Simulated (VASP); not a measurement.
**BW2: relaxation of the atoms with r2SCAN**

BW2:

```
B W
1.0
    -2.80103    2.80103    2.39350
     2.80103   -2.80103    2.39350
     2.80103    2.80103   -2.39350
B W
2 4
Direct
  0.25000 0.25000 0.00000
  0.75000 0.75000 0.00000
  0.67008 0.17008 0.84015
  0.17008 0.32992 0.50000
  0.32992 0.82992 0.15985
  0.82992 0.67008 0.50000
```

| Property | Result |
| --- | --- |
| Program | VASP 6.6.1 |
| Task | relaxation of the atoms |
| Functional | r2SCAN |
| Potentials or basis | VASP PAW PBE potentials, release 64 (B, W_sv) |
| Cutoff | 520 eV |
| k mesh | 9 × 9 × 9 |
| Occupations | fermi-dirac, width 0.1 eV |
| Spin | no spin polarisation |
| Dipole correction | no |
| Further INCAR settings | ALGO = Normal; EDIFF = 1e-06; IBRION = 2; EDIFFG = -0.01; NSW = 50 |

```yaml
Pressure_after_relaxing: -5.9 GPa
Largest_force_after_relaxing: 0.009 eV/Å
Band_gap_on_the_k_mesh: zero (bands 31 and 32 overlap by 1.03 eV)
```

Forces in eV/Å, atoms in the order of the input:
```
B    0.000  0.000  0.000
B    0.000  0.000  0.000
W    0.006  0.006  0.000
W   -0.006  0.006  0.000
W   -0.006 -0.006  0.000
W    0.006 -0.006  0.000
```

Stress tensor (GPa, compression positive):
```
-5.92  0.00  0.00
 0.00 -5.92  0.00
 0.00  0.00 -5.72
```

Final structure:
```cif
data_structure
_symmetry_space_group_name_H-M 'P 1'
_symmetry_Int_Tables_number 1
_cell_length_a 4.6282
_cell_length_b 4.6282
_cell_length_c 4.6282
_cell_angle_alpha 105.512
_cell_angle_beta 105.512
_cell_angle_gamma 117.717
_cell_volume 75.12
loop_
_atom_site_label
_atom_site_type_symbol
_atom_site_fract_x
_atom_site_fract_y
_atom_site_fract_z
_atom_site_occupancy
B1 B 0.25000 0.25000 0.00000 1
B2 B 0.75000 0.75000 0.00000 1
W1 W 0.67008 0.17008 0.84015 1
W2 W 0.17008 0.32992 0.50000 1
W3 W 0.32992 0.82992 0.15985 1
W4 W 0.82992 0.67008 0.50000 1
```

Levels at points of the mesh, in eV from the Fermi level:
| k point | band 29 | band 30 | band 31 | band 32 | band 33 | band 34 |
| --- | --- | --- | --- | --- | --- | --- |
| (0.00, 0.00, 0.00) | -1.60 | -1.12 | -0.01 | 0.89 | 0.89 | 1.49 |

Run time: 83 s on 4 MPI ranks on Intel(R) Xeon(R) 6975P-C (Granite Rapids), on a shared host, peak memory 0.32 GiB a rank.

Caveat: the relaxation stopped at its first step, so nothing moved; the PAW data sets were made with another functional, which shifts forces and pressure a little; spin-orbit coupling is left out, which moves the levels of the heavy elements.
